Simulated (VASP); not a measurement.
# MgNiH (P2/m) in VASP: single point with PBEsol

Aim: the single point of MgNiH with PBEsol.

All numbers are computed with VASP 6.6.1; they aren't measurements. Logs are shortened: lines on timing, memory, paths and dates and some standing lists are left out, and cuts for length are marked.

## 1. The cell of the first run

Symmetry: P2/m, No. 10, monoclinic system. The conventional cell has a = 3.067 Å, b = 3.067 Å, c = 3.217 Å, α = 90.00°, β = 92.29°, γ = 90.00°. Mg (site symmetry 2/m) has 4 H at 2.17 Å and 8 Ni at 2.66 to 2.74 Å within 2.9 Å. Ni (site symmetry 2/m) has 2 H at 1.61 Å within 2.1 Å. Within 2.2 Å of H (site symmetry 2/m) lie 2 Ni at 1.61 Å and 4 Mg at 2.17 Å.

## 2. Single point, PBEsol (shear of c along a, cell held: +4.0 %)

File INCAR:

```
ALGO     = Normal         # electronic algorithm
EDIFF    = 1E-6           # SCF threshold, eV
ENCUT    = 520            # plane-wave cutoff, eV
GGA      = PS             # functional
ISIF     = 2              # what is computed and relaxed
ISMEAR   = 0              # smearing method
LASPH    = True           # aspherical terms in the spheres
LCHARG   = True           # write CHGCAR
LELF     = True           # ELF
LREAL    = False          # projectors in reciprocal space
LVHAR    = True         
LWAVE    = False          # write WAVECAR
NBANDS   = 14             # bands
NELM     = 100            # most SCF steps
PREC     = Accurate       # precision mode
SIGMA    = 0.1            # smearing width, eV
```

File KPOINTS:

```
k-points
0
Gamma
  14 14 14
```

File POSCAR:

```
MgNiH
1.0
    3.0667272411      0.0000000000      0.0000000000
    0.0000000000      3.0667272411      0.0000000000
    0.1285619113      0.0000000000      3.2140477833
Mg Ni H
1 1 1
Direct
    0.0000000000      0.0000000000      0.0000000000
    0.5000000000      0.5000000000      0.5000000000
    0.5000000000      0.5000000000      0.0000000000
```

Potentials or basis: VASP PAW PBE potentials, release 64 (Mg, Ni, H).

Started as:

```
$ cat potpaw_PBE.64/Mg/POTCAR potpaw_PBE.64/Ni/POTCAR potpaw_PBE.64/H/POTCAR > POTCAR
$ mpirun -np 1 vasp_std > vasp.out
```

OUTCAR:

```text
EDIFF = 1E-6
   ENCUT = 520
   GGA = PS
   ISIF = 2
   ISMEAR = 0
   LASPH = True
   LREAL = False
   NELM = 100
   PREC = Accurate

 ion  position               nearest neighbor table
   1  0.000  0.000  0.000-   3 2.17   3 2.17   3 2.17   3 2.17   2 2.66   2 2.66   2 2.66   2 2.66
                             2 2.74   2 2.74   2 2.74   2 2.74
   2  0.500  0.500  0.500-   3 1.61   3 1.61   1 2.66   1 2.66   1 2.66   1 2.66   1 2.74   1 2.74
                             1 2.74   1 2.74
   3  0.500  0.500  0.000-   2 1.61   2 1.61   1 2.17   1 2.17   1 2.17   1 2.17

  LATTYP: Found a simple monoclinic cell.
 ALAT       =     3.0667272411
 B/A-ratio  =     1.0000000000
 C/A-ratio  =     1.0488764539
 COS(beta)  =    -0.0399680383

  Lattice vectors:

 A1 = (   3.0667272411,   0.0000000000,   0.0000000000)
 A2 = (   0.0000000000,  -3.0667272411,   0.0000000000)
 A3 = (  -0.1285619113,   0.0000000000,  -3.2140477833)

Analysis of symmetry for initial positions (statically):
=====================================================================
 Subroutine PRICEL returns:
 Original cell was already a primitive cell.

 Routine SETGRP: Setting up the symmetry group for a
 simple monoclinic supercell.

 Subroutine GETGRP returns: Found  4 space group operations
 (whereof  4 operations were pure point group operations)
 out of a pool of  4 trial point group operations.

The static configuration has the point symmetry C_2h.

Analysis of symmetry for dynamics (positions and initial velocities):
=====================================================================
 Subroutine PRICEL returns:
 Original cell was already a primitive cell.

 Routine SETGRP: Setting up the symmetry group for a
 simple monoclinic supercell.

 Subroutine GETGRP returns: Found  4 space group operations
 (whereof  4 operations were pure point group operations)
 out of a pool of  4 trial point group operations.

The dynamic configuration has the point symmetry C_2h.

 Subroutine INISYM returns: Found  4 space group operations
 (whereof  4 operations are pure point group operations),
 and found     1 'primitive' translations

----------------------------------------------------------------------------------------

                                     Primitive cell

  volume of cell :      30.2275

  direct lattice vectors                    reciprocal lattice vectors
[... 99 lines left out ...]
   PSTRESS=    0.0 pullay stress
   NELECT =      13.0000    total number of electrons
   NUPDOWN=      -1.0000    fix difference up-down
   EMIN   =  10.00;   EMAX   =-10.00  energy-range for DOS
   EFERMI =   0.00;   METHOD = LEGACY
   ISMEAR =     0;   SIGMA  =   0.10  broadening in eV -4-tet -1-fermi 0-gaus
   EFERMI_NEDOS =   21; number of points for ismear=-14 and -15
   IALGO  =     38    algorithm
   IMIX   =      4    mixing-type and parameters
     AMIX     =   0.40;   BMIX     =  1.00
     AMIX_MAG =   1.60;   BMIX_MAG =  1.00
  volume/ion in A,a.u.               =      10.08        68.00
  Fermi-wavevector in a.u.,A,eV,Ry     =   1.235725  2.335181 20.776309  1.527016
  Thomas-Fermi vector in A             =   2.370362
   LORBIT       =      0    0 simple, 1 ext, 2 COOP (PROOUT), +10 PAW based schemes
   GGA     = PS    functional components
   LHFCALC =     F    Hartree Fock is set to
   AEXX    =    0.0000 exact exchange contribution
   IVDW    =     0    specifies the selected vdW correction
   LEPSILON=     F    determine dielectric tensor
   LRPA    =     F    only Hartree local field effects (RPA)
 non-spin polarized calculation
 Gauss-broadening in eV      SIGMA  =   0.10
  energy-cutoff  :      520.00
  volume of cell :       30.23
 maximum number of plane-waves:       832
   NGX = 11   NGY = 11   NGZ = 11

 number of electron      13.0000004 magnetization

 Free energy of the ion-electron system (eV)
  ---------------------------------------------------
  ext. energy  EPLUGINS =         0.00000000
  ---------------------------------------------------
  free energy    TOTEN  =       -11.79375677 eV

  energy without entropy =      -11.78987323  energy(sigma->0) =      -11.79181500

 E-fermi :   5.7422     XC(G=0): -11.1041

 val. band max:        5.7372293643   @ k =   0.4286   0.2143   0.2857
 cond. band min:       5.7485961878   @ k =   0.3571   0.0714   0.2857
 fundamental gap:      0.0113668235
 Fermi energy:         5.7422369263

 k-point     1 :       0.0000    0.0000    0.0000
  band No.  band energies     occupation
      1      -4.5630      2.00000
      2       1.7376      2.00000
      3       3.4963      2.00000
      4       4.2939      2.00000
      5       4.2973      2.00000
      6       4.7109      2.00000
      7      10.7654      0.00000
      8      11.1233      0.00000
      9      12.1435      0.00000
     10      12.1727      0.00000
     11      14.0707      0.00000
     12      17.2127      0.00000
     13      23.1662      0.00000
     14      25.3026      0.00000
[... 377 lines left out ...]
      1      -2.5191      2.00000
      2       1.9511      2.00000
      3       3.1969      2.00000
      4       3.8325      2.00000
      5       4.2586      2.00000
      6       4.3044      2.00000
      7       5.2688      2.00000
      8      11.2727      0.00000
      9      13.3724      0.00000
     10      14.1115      0.00000
     11      16.1658      0.00000
     12      17.3085      0.00000
     13      17.4082      0.00000
     14      20.8236      0.00000

 [... further k-points ...]

------------------------ aborting loop because EDIFF is reached ----------------------------------------

  FORCE on cell =-STRESS in cart. coord.  units (eV):
  Direction    XX          YY          ZZ          XY          YZ          ZX
  --------------------------------------------------------------------------------------
  -------------------------------------------------------------------------------------
  Total       -0.0157198      0.0100316      0.0374083      0.0000000      0.0000000     -0.5286265
  in kB       -0.8332093      0.5317120      1.9827870      0.0000000      0.0000000    -28.0192729
  external PRESSURE =       0.5604299 kB  Pullay stress =       0.0000000 kB

 VOLUME and BASIS-vectors are now :
 -----------------------------------------------------------------------------
  energy-cutoff  :      520.00
  volume of cell :       30.23
      direct lattice vectors                 reciprocal lattice vectors
     3.066727241  0.000000000  0.000000000     0.326080516  0.000000000 -0.013043221
     0.000000000  3.066727241  0.000000000     0.000000000  0.326080516  0.000000000
     0.128561911  0.000000000  3.214047783     0.000000000  0.000000000  0.311134142

 POSITION                                       TOTAL-FORCE (eV/Angst)
 -----------------------------------------------------------------------------------
      0.00000      0.00000      0.00000        -0.000000      0.000000      0.000000
      1.59764      1.53336      1.60702        -0.000000      0.000000      0.000000
      1.53336      1.53336      0.00000         0.000000      0.000000      0.000000
 -----------------------------------------------------------------------------------
    total drift:                                0.000000     -0.000000     -0.000000

  FREE ENERGIE OF THE ION-ELECTRON SYSTEM (eV)
  ---------------------------------------------------
  free  energy   TOTEN  =       -11.7937567744 eV

  energy  without entropy=      -11.7898732288  energy(sigma->0) =      -11.79181500
```

OSZICAR:

```text
N       E                     dE             d eps       ncg     rms          rms(c)
DAV:   1     0.405929945166E+02    0.40593E+02   -0.57558E+03 22800   0.952E+02
DAV:   2    -0.113579951058E+02   -0.51951E+02   -0.47056E+02 23624   0.176E+02
DAV:   3    -0.131984316997E+02   -0.18404E+01   -0.18257E+01 28402   0.378E+01
DAV:   4    -0.132161310575E+02   -0.17699E-01   -0.17696E-01 25364   0.341E+00
DAV:   5    -0.132165475430E+02   -0.41649E-03   -0.41648E-03 28690   0.554E-01    0.116E+01
DAV:   6    -0.154410290036E+02   -0.22245E+01   -0.47163E+01 26702   0.920E+01    0.163E+01
DAV:   7    -0.118706708368E+02    0.35704E+01   -0.13289E+01 27584   0.546E+01    0.170E+00
DAV:   8    -0.118176510644E+02    0.53020E-01   -0.41611E-01 30008   0.712E+00    0.129E+00
DAV:   9    -0.117948783878E+02    0.22773E-01   -0.86231E-02 30172   0.385E+00    0.300E-01
DAV:  10    -0.117937933720E+02    0.10850E-02   -0.55811E-03 28062   0.854E-01    0.769E-02
DAV:  11    -0.117937604046E+02    0.32967E-04   -0.24274E-04 27292   0.141E-01    0.133E-02
DAV:  12    -0.117937577381E+02    0.26665E-05   -0.12001E-05 27344   0.307E-02    0.104E-02
DAV:  13    -0.117937567744E+02    0.96369E-06   -0.39490E-06 18416   0.260E-02
   1 F= -.11793757E+02 E0= -.11791815E+02  d E =-.388355E-02
```

stdout:

```text
POSCAR found type information on POSCAR MgNiH
 POSCAR found :  3 types and       3 ions
 scaLAPACK will be used
 -----------------------------------------------------------------------------
|                                                                             |
|                                                                             |
|     You enforced a specific xc type in the INCAR file but a different       |
|     I HOPE YOU KNOW WHAT YOU ARE DOING!                                     |
|                                                                             |
 -----------------------------------------------------------------------------

 LDA part: xc-table for (Slater+PW92), standard interpolation
 POSCAR, INCAR and KPOINTS ok, starting setup
 FFT: planning ... GRIDC
 FFT: planning ... GRID_SOFT
 FFT: planning ... GRID
 WAVECAR not read
 entering main loop
```

It took 4.4 min on 1 thread of Intel Xeon Platinum 8375C at 2.90GHz (Ice Lake), shared host; peak memory 0.49 GiB.

What came out:

```
Free energy            : -11.7938 eV
Pressure               : 0.1 GPa
Band gap on the k mesh : zero (an odd number of electrons rules out a gap without spin polarisation)
```

Levels at points of the mesh, in eV from the Fermi level:
```tsv
k point	band 4	band 5	band 6	band 7	band 8	band 9	band 10	band 11
(0.00, 0.00, 0.00)	-1.45	-1.44	-1.03	5.02	5.38	6.40	6.43	8.33
(0.50, 0.00, 0.00)	-1.93	-1.45	-1.38	-0.48	7.62	8.34	8.77	8.93
(0.00, 0.50, 0.00)	-1.93	-1.45	-1.39	-0.48	7.81	8.37	8.59	8.95
(0.50, 0.50, 0.00)	-1.84	-1.04	-1.04	-0.71	0.29	4.00	11.65	12.90
(0.00, 0.00, 0.50)	-1.87	-1.86	-1.52	-0.99	7.22	8.72	9.90	10.09
(0.50, 0.00, 0.50)	-1.80	-1.50	-1.39	-0.74	0.76	3.13	9.50	13.06
(0.00, 0.50, 0.50)	-1.79	-1.49	-1.39	-0.76	0.78	3.09	9.45	13.04
(0.50, 0.50, 0.50)	-2.48	-1.55	-0.70	2.54	2.58	4.50	4.69	5.27
```

Caveat: the cell differs from its parent crystal (shear of c along a, cell held: +4.0 %); the PAW data sets were made with another functional, which shifts forces and pressure a little. Spin polarisation is off, so any magnetic state and its effect on volume and gap are missing.
